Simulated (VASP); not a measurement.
# LiMnP2HO7 in VASP: electric field gradients with PBEsol+U

Aim: the electric field gradients of LiMnP2HO7 with PBEsol+U.

All numbers are computed with VASP 6.6.1; they aren't measurements. Logs are shortened: lines on timing, memory, paths and dates and some standing lists are left out, and cuts for length are marked.

### Step 1. The cell of the first run

The typed cell holds 24 atoms: a = 6.334 Å, b = 6.520 Å, c = 7.518 Å, α = 100.10°, β = 96.00°, γ = 111.36°.

### Step 2. Electric field gradients, PBEsol+U, collinear spin, ferromagnetic start

File INCAR:

```
SYSTEM = LiMnP2HO7
ALGO = Normal ; EDIFF = 1E-8
ENCUT = 520 ; GGA = PS
ISIF = 2 ; ISMEAR = -1
ISPIN = 2 ; KPAR = 4
LASPH = .TRUE. ; LCHARG = .FALSE.
LDAU = .TRUE. ; LDAUJ = 0 0 0 0 0
LDAUL = 2 -1 -1 -1 -1 ; LDAUPRINT = 1
LDAUTYPE = 2 ; LDAUU = 5 0 0 0 0
LEFG = .TRUE. ; LMAXMIX = 4
LORBIT = 11 ; LREAL = Auto
LWAVE = .FALSE. ; MAGMOM = 4.2 4.2 0 0 0 0 0 0 0 0 0 0 0 0 0 0 0 0 0 0 0 0 0 0
NBANDS = 91 ; NELM = 150
PREC = Accurate ; SIGMA = 0.02
```

File KPOINTS:

```
k-points
0
G
  4 4 3
  0 0 0
```

File POSCAR:

```
LiMnP2HO7
1.0
    6.3341063223      0.0000000000      0.0000000000
   -2.3742208685      6.0723134740      0.0000000000
   -0.7855624685     -1.7226364015      7.2761205830
Mn P O Li H
2 4 14 2 2
Direct
    0.7266371478      0.6970202238      0.6944578678
    0.2733439612      0.3029870293      0.3055396273
    0.1125965943      0.2642269400      0.8632723835
    0.8874174906      0.7357824776      0.1367334410
    0.7590662492      0.3403409403      0.3075875039
    0.2409237642      0.6596557919      0.6924067203
    0.7836542261      0.6057805451      0.9417005129
    0.2163832016      0.3942513267      0.0582978284
    0.9192160051      0.5645782648      0.2534186375
    0.0807853148      0.4354056799      0.7465649389
    0.2883280118      0.1772439705      0.7741663348
    0.7116746015      0.8227500590      0.2258386472
    0.6371236129      0.4041949940      0.4598513092
    0.3628585274      0.5958169815      0.5401319343
    0.5748648609      0.1907608277      0.1433389065
    0.4251344051      0.8092187708      0.8566572490
    0.8767630983      0.0739994438      0.8260075410
    0.1232489255      0.9260121905      0.1740150373
    0.9286614055      0.2360948755      0.3631918611
    0.0713284507      0.7639072368      0.6368182211
    0.5955018809      0.1412242965      0.8906206023
    0.4044971055      0.8587583262      0.1093778854
    0.7996907360      0.9884670817      0.2961105175
    0.2002984233      0.0115197260      0.7038924919
```

Potentials or basis: VASP PAW PBE potentials, release 64 (Mn_pv, P, O, Li_sv, H).

The run is started by

```bash
cat potpaw_PBE.64/Mn_pv/POTCAR potpaw_PBE.64/P/POTCAR potpaw_PBE.64/O/POTCAR potpaw_PBE.64/Li_sv/POTCAR potpaw_PBE.64/H/POTCAR > POTCAR
mpirun -np 4 vasp_std > vasp.out
```

OUTCAR:

```text
SYSTEM = LiMnP2HO7
   EDIFF = 1E-8
   ENCUT = 520
   GGA = PS
   ISIF = 2
   ISMEAR = -1
   ISPIN = 2
   LASPH = .TRUE.
   LORBIT = 11
   LREAL = Auto
   NELM = 150
   PREC = Accurate

 ion  position               nearest neighbor table
   1  0.727  0.697  0.694-   7 2.08  20 2.17  13 2.21  14 2.27  17 2.27   6 2.99
   2  0.273  0.303  0.306-   8 2.08  19 2.17  14 2.21  13 2.27  18 2.27   5 2.99
   3  0.113  0.264  0.863-   8 1.50  17 1.51  11 1.58  10 1.59
   4  0.887  0.736  0.137-   7 1.50  18 1.51  12 1.58   9 1.59
   5  0.759  0.340  0.308-  15 1.51  19 1.53  13 1.53   9 1.60   2 2.99
   6  0.241  0.660  0.692-  16 1.51  20 1.53  14 1.53  10 1.60   1 2.99
   7  0.784  0.606  0.942-   4 1.50   1 2.08
   8  0.216  0.394  0.058-   3 1.50   2 2.08
   9  0.919  0.565  0.253-   4 1.59   5 1.60
  10  0.081  0.435  0.747-   3 1.59   6 1.60
  11  0.288  0.177  0.774-  24 1.03   3 1.58  21 2.16
  12  0.712  0.823  0.226-  23 1.03   4 1.58  22 2.16
  13  0.637  0.404  0.460-   5 1.53   1 2.21   2 2.27
  14  0.363  0.596  0.540-   6 1.53   2 2.21   1 2.27
  15  0.575  0.191  0.143-   5 1.51  21 1.90  22 1.99
  16  0.425  0.809  0.857-   6 1.51  22 1.90  21 1.99
  17  0.877  0.074  0.826-   3 1.51  21 2.07   1 2.27
  18  0.123  0.926  0.174-   4 1.51  22 2.07   2 2.27
  19  0.929  0.236  0.363-   5 1.53   2 2.17
  20  0.071  0.764  0.637-   6 1.53   1 2.17
  21  0.596  0.141  0.891-  15 1.90  16 1.99  17 2.07  11 2.16
  22  0.404  0.859  0.109-  16 1.90  15 1.99  18 2.07  12 2.16
  23  0.800  0.988  0.296-  12 1.03
  24  0.200  0.012  0.704-  11 1.03

  LATTYP: Found a triclinic cell.
 ALAT       =     6.3341063223
 B/A-ratio  =     1.6760691514
 C/A-ratio  =     1.4290821418
 COS(alpha) =     0.0128038561
 COS(beta)  =     0.3506780417
 COS(gamma) =     0.8202711861

  Lattice vectors:

 A1 = (  -6.3341063223,   0.0000000000,   0.0000000000)
 A2 = (  -8.7083271908,   6.0723134740,   0.0000000000)
 A3 = (  -3.1743229853,  -4.3496770725,  -7.2761205830)

Analysis of symmetry for initial positions (statically):
=====================================================================
 Subroutine PRICEL returns:
 Original cell was already a primitive cell.

 Routine SETGRP: Setting up the symmetry group for a
 triclinic supercell.

 Subroutine GETGRP returns: Found  1 space group operations
 (whereof  1 operations were pure point group operations)
 out of a pool of  2 trial point group operations.

The static configuration has the point symmetry C_1 .

Analysis of symmetry for dynamics (positions and initial velocities):
=====================================================================
 Subroutine PRICEL returns:
 Original cell was already a primitive cell.

 Routine SETGRP: Setting up the symmetry group for a
 triclinic supercell.

 Subroutine GETGRP returns: Found  1 space group operations
 (whereof  1 operations were pure point group operations)
 out of a pool of  2 trial point group operations.

The dynamic configuration has the point symmetry C_1 .

Analysis of structural, dynamic, and magnetic symmetry:
=====================================================================
 Subroutine PRICEL returns:
 Original cell was already a primitive cell.

 Routine SETGRP: Setting up the symmetry group for a
 triclinic supercell.

 Subroutine GETGRP returns: Found  1 space group operations
 (whereof  1 operations were pure point group operations)
[... 250 lines left out ...]
  o =  0.9474  v =  0.0205  0.5637  0.6106  0.1614  0.5320  0.0000  0.0000  0.0000  0.0000  0.0000      0.0000  0.0000  0.0000  0.0000  0.0000  0.0000  0.0000  0.0000  0.0000  0.0000
  o =  0.9545  v =  0.1753  0.3692 -0.4307  0.7917 -0.1438  0.0000  0.0000  0.0000  0.0000  0.0000      0.0000  0.0000  0.0000  0.0000  0.0000  0.0000  0.0000  0.0000  0.0000  0.0000
  o =  0.9614  v =  0.1236  0.5513 -0.5684 -0.5518  0.2309  0.0000  0.0000  0.0000  0.0000  0.0000      0.0000  0.0000  0.0000  0.0000  0.0000  0.0000  0.0000  0.0000  0.0000  0.0000
  o =  0.9733  v = -0.2380  0.4911  0.2734 -0.1681 -0.7740  0.0000  0.0000  0.0000  0.0000  0.0000      0.0000  0.0000  0.0000  0.0000  0.0000  0.0000  0.0000  0.0000  0.0000  0.0000

 number of electron     137.9999972 magnetization       9.9999941

 Free energy of the ion-electron system (eV)
  ---------------------------------------------------
  ext. energy  EPLUGINS =         0.00000000
  ---------------------------------------------------
  free energy    TOTEN  =      -171.47997731 eV

  energy without entropy =     -171.47997731  energy(sigma->0) =     -171.47997731

 E-fermi :   2.0507     XC(G=0):  -9.4674

 val. band max:        1.5011555655   @ k =  -0.2500   0.2500   0.3333
 cond. band min:       5.6746578240   @ k =   0.0000   0.0000   0.0000
 fundamental gap:      4.1735022585
 Fermi energy:         2.0506876726

 spin component 1

 k-point     1 :       0.0000    0.0000    0.0000
  band No.  band energies     occupation
      1     -46.8042      1.00000
      2     -46.8039      1.00000
      3     -46.7087      1.00000
      4     -46.7084      1.00000
      5     -46.6637      1.00000
      6     -46.6612      1.00000
[... 4025 lines left out ...]
     80       9.7285      0.00000
     81      10.0765      0.00000

 [... further k-points ...]

 [bands above 81 left out]

------------------------ aborting loop because EDIFF is reached ----------------------------------------

  FORCE on cell =-STRESS in cart. coord.  units (eV):
  Direction    XX          YY          ZZ          XY          YZ          ZX
  --------------------------------------------------------------------------------------
  -------------------------------------------------------------------------------------
  Total        0.8138845      2.3114715      2.6401682     -0.6586847     -0.1979625     -0.2623723
  in kB        4.6594422     13.2330423     15.1148121     -3.7709322     -1.1333241     -1.5020666
  external PRESSURE =      11.0024322 kB  Pullay stress =       0.0000000 kB

 VOLUME and BASIS-vectors are now :
 -----------------------------------------------------------------------------
  energy-cutoff  :      520.00
  volume of cell :      279.86
      direct lattice vectors                 reciprocal lattice vectors
     6.334106322  0.000000000  0.000000000     0.157875468  0.061727912  0.031659150
    -2.374220869  6.072313474  0.000000000     0.000000000  0.164681880  0.038988771
    -0.785562468 -1.722636401  7.276120583     0.000000000  0.000000000  0.137435875

 POSITION                                       TOTAL-FORCE (eV/Angst)
 -----------------------------------------------------------------------------------
      2.40218      3.03623      5.05296        -0.052770      0.061438     -0.024131
      0.77201      1.31350      2.22314         0.053170     -0.061611      0.024211
     -0.59229      0.11736      6.28127         0.072067      0.026993      0.036229
      3.76667      4.23236      0.99489        -0.072266     -0.027465     -0.036657
      3.75833      1.53680      2.23804         0.070728      0.121807      0.038052
     -0.58406      2.81287      5.03803        -0.070340     -0.122302     -0.037809
[... 16 lines left out ...]
      2.48587      5.49219      2.15454         0.042715      0.557057      0.296280
      0.68841     -1.14260      5.12161        -0.042628     -0.556063     -0.295650
 -----------------------------------------------------------------------------------
    total drift:                               -0.000436     -0.000233     -0.000450

  FREE ENERGIE OF THE ION-ELECTRON SYSTEM (eV)
  ---------------------------------------------------
  free  energy   TOTEN  =      -171.4799773051 eV

  energy  without entropy=     -171.4799773051  energy(sigma->0) =     -171.47997731

 Electric field gradients (V/A^2)
---------------------------------------------------------------------
 ion       V_xx      V_yy      V_zz      V_xy      V_xz      V_yz
---------------------------------------------------------------------
   1      -8.264    28.601   -20.337    -4.768    -8.713   -15.446
   2      -8.258    28.584   -20.326    -4.774    -8.703   -15.445
   3       7.281    12.597   -19.878   -32.036    -7.040   -35.672
   4       7.287    12.600   -19.887   -32.038    -7.042   -35.670
   5     -21.117    42.991   -21.874    21.730    -6.517   -21.415
   6     -21.119    42.995   -21.876    21.730    -6.514   -21.406
[... 16 lines left out ...]
  23      -8.683    12.066    -3.383     1.839     0.801    15.300
  24      -8.678    12.060    -3.382     1.839     0.801    15.293
---------------------------------------------------------------------

 Electric field gradients after diagonalization (V/A^2)
 (convention: |V_zz| > |V_xx| > |V_yy|)
----------------------------------------------------------------------
 ion       V_xx      V_yy      V_zz     asymmetry (V_yy - V_xx)/ V_zz
----------------------------------------------------------------------
   1     -29.290    -3.895    33.185       0.765
   2     -29.276    -3.895    33.171       0.765
   3      50.039     2.799   -52.838       0.894
   4      50.041     2.800   -52.840       0.894
   5     -28.306   -27.784    56.090       0.009
   6     -28.303   -27.784    56.087       0.009
[... 16 lines left out ...]
  23     -12.818    -8.793    21.611       0.186
  24     -12.813    -8.789    21.601       0.186
----------------------------------------------------------------------

           NMR quadrupolar parameters

 Cq : quadrupolar parameter    Cq=e*Q*V_zz/h
 eta: asymmetry parameters     (V_yy - V_xx)/ V_zz
 Q  : nuclear electric quadrupole moment in mb (millibarn)
----------------------------------------------------------------------
 ion       Cq(MHz)       eta       Q (mb)
----------------------------------------------------------------------
   1       0.080       0.765       1.000
   2       0.080       0.765       1.000
   3      -0.128       0.894       1.000
   4      -0.128       0.894       1.000
   5       0.136       0.009       1.000
   6       0.136       0.009       1.000
[... 16 lines left out ...]
  23       0.052       0.186       1.000
  24       0.052       0.186       1.000
----------------------------------------------------------------------

 total charge

# of ion       s       p       d       tot
------------------------------------------
    1        0.166   6.142   4.909  11.217
    2        0.166   6.142   4.909  11.217
    3        0.913   1.517   0.000   2.430
    4        0.913   1.517   0.000   2.430
    5        0.918   1.534   0.000   2.452
    6        0.918   1.534   0.000   2.452
[... 16 lines left out ...]
   23        0.532   0.123   0.000   0.655
   24        0.532   0.123   0.000   0.655
--------------------------------------------------
tot         30.935  69.321   9.817 110.073

 magnetization (x)

# of ion       s       p       d       tot
------------------------------------------
    1        0.023   0.026   4.629   4.678
    2        0.023   0.026   4.629   4.678
    3        0.002   0.004   0.000   0.006
    4        0.002   0.004   0.000   0.006
    5        0.002   0.005   0.000   0.006
    6        0.002   0.005   0.000   0.006
[... 16 lines left out ...]
   23        0.000   0.000   0.000   0.000
   24        0.000   0.000   0.000   0.000
--------------------------------------------------
tot          0.082   0.177   9.258   9.516
```

Run time: 9.6 min. Hardware: 4 MPI ranks of Intel Xeon Platinum 8559C (Emerald Rapids), shared host; peak memory 1 GiB.

What came out:

* Free energy: -171.4800 eV
* Largest force: 0.632 eV/Å
* Band gap on the k mesh: 4.17 eV (least direct gap 4.33 eV)
* Net moment: 10.00 μB per cell
* Site moments: Mn +4.68; P +0.01; O +0.01, +0.00, +0.02 (each value once); Li +0.00; H +0.00 μB
* Largest electric field gradient by atom: Mn +33.2; P -52.8, +56.1 (each value once); O +86.1, +130.7, +97.4, +75.2, +69.4, +84.5, +83.7 (each value once); Li -0.9; H +21.6 V/Å²
* Valence electrons inside the program's atomic spheres: Mn 11.22; P 2.43, 2.45 (each value once); O 5.15, 5.24, 5.21, 5.14, 5.17, 5.16 (each value once); Li 2.06; H 0.66

Forces on the atoms (eV/Å):
```
Mn  -0.053  0.061 -0.024
Mn   0.053 -0.062  0.024
P    0.072  0.027  0.036
P   -0.072 -0.027 -0.037
P    0.071  0.122  0.038
P   -0.070 -0.122 -0.038
O   -0.014 -0.187 -0.260
O    0.014  0.187  0.259
O    0.179  0.008  0.075
O   -0.179 -0.008 -0.074
O    0.305  0.370  0.115
O   -0.305 -0.371 -0.116
O   -0.272  0.019  0.290
O    0.272 -0.019 -0.290
O   -0.234 -0.203 -0.349
O    0.234  0.203  0.349
O   -0.304 -0.283 -0.123
O    0.304  0.284  0.123
O    0.269 -0.267  0.107
O   -0.269  0.267 -0.107
Li   0.007  0.016 -0.005
Li  -0.006 -0.016  0.006
H    0.043  0.557  0.296
H   -0.043 -0.556 -0.296
```

Electric field gradients, principal values (V/Å²):
```tsv
atom	least	middle	greatest (by size)
1 Mn	-3.895	-29.290	33.185
2 Mn	-3.895	-29.276	33.171
3 P	2.799	50.039	-52.838
4 P	2.800	50.041	-52.840
5 P	-27.784	-28.306	56.090
6 P	-27.784	-28.303	56.087
7 O	-30.696	-55.397	86.093
8 O	-30.685	-55.406	86.091
9 O	-41.515	-89.162	130.677
10 O	-41.517	-89.161	130.677
11 O	-3.335	-94.085	97.420
12 O	-3.337	-94.087	97.424
13 O	-25.454	-49.727	75.181
14 O	-25.453	-49.725	75.178
15 O	-31.513	-37.891	69.404
16 O	-31.519	-37.885	69.403
17 O	-27.837	-56.629	84.466
18 O	-27.831	-56.630	84.461
19 O	-19.268	-64.412	83.680
20 O	-19.262	-64.418	83.680
21 Li	0.328	0.539	-0.867
22 Li	0.328	0.539	-0.867
23 H	-8.793	-12.818	21.611
24 H	-8.789	-12.813	21.601
```

Eigenvalues of the final occupation matrices:
```tsv
site	spin	trace	eigenvalues
site 1 d	1	4.78	0.95 0.95 0.95 0.96 0.97
site 1 d	2	0.14	0.01 0.02 0.02 0.04 0.05
site 2 d	1	4.78	0.95 0.95 0.95 0.96 0.97
site 2 d	2	0.14	0.01 0.02 0.02 0.04 0.05
```

Caveat: the cutoff is under 1.25 times the usual one of these potentials, so pressure, stress and relaxed cells hold a basis-set (Pulay) error; without QUAD_EFG the Cq values of the log hold for a quadrupole moment of 1 mb, not for the nuclei; the PAW data sets were made with another functional, which shifts forces and pressure a little; the run started ferromagnetic, and an antiferromagnetic order may lie lower in energy. The state reached can hang on the start; a lower one may exist.
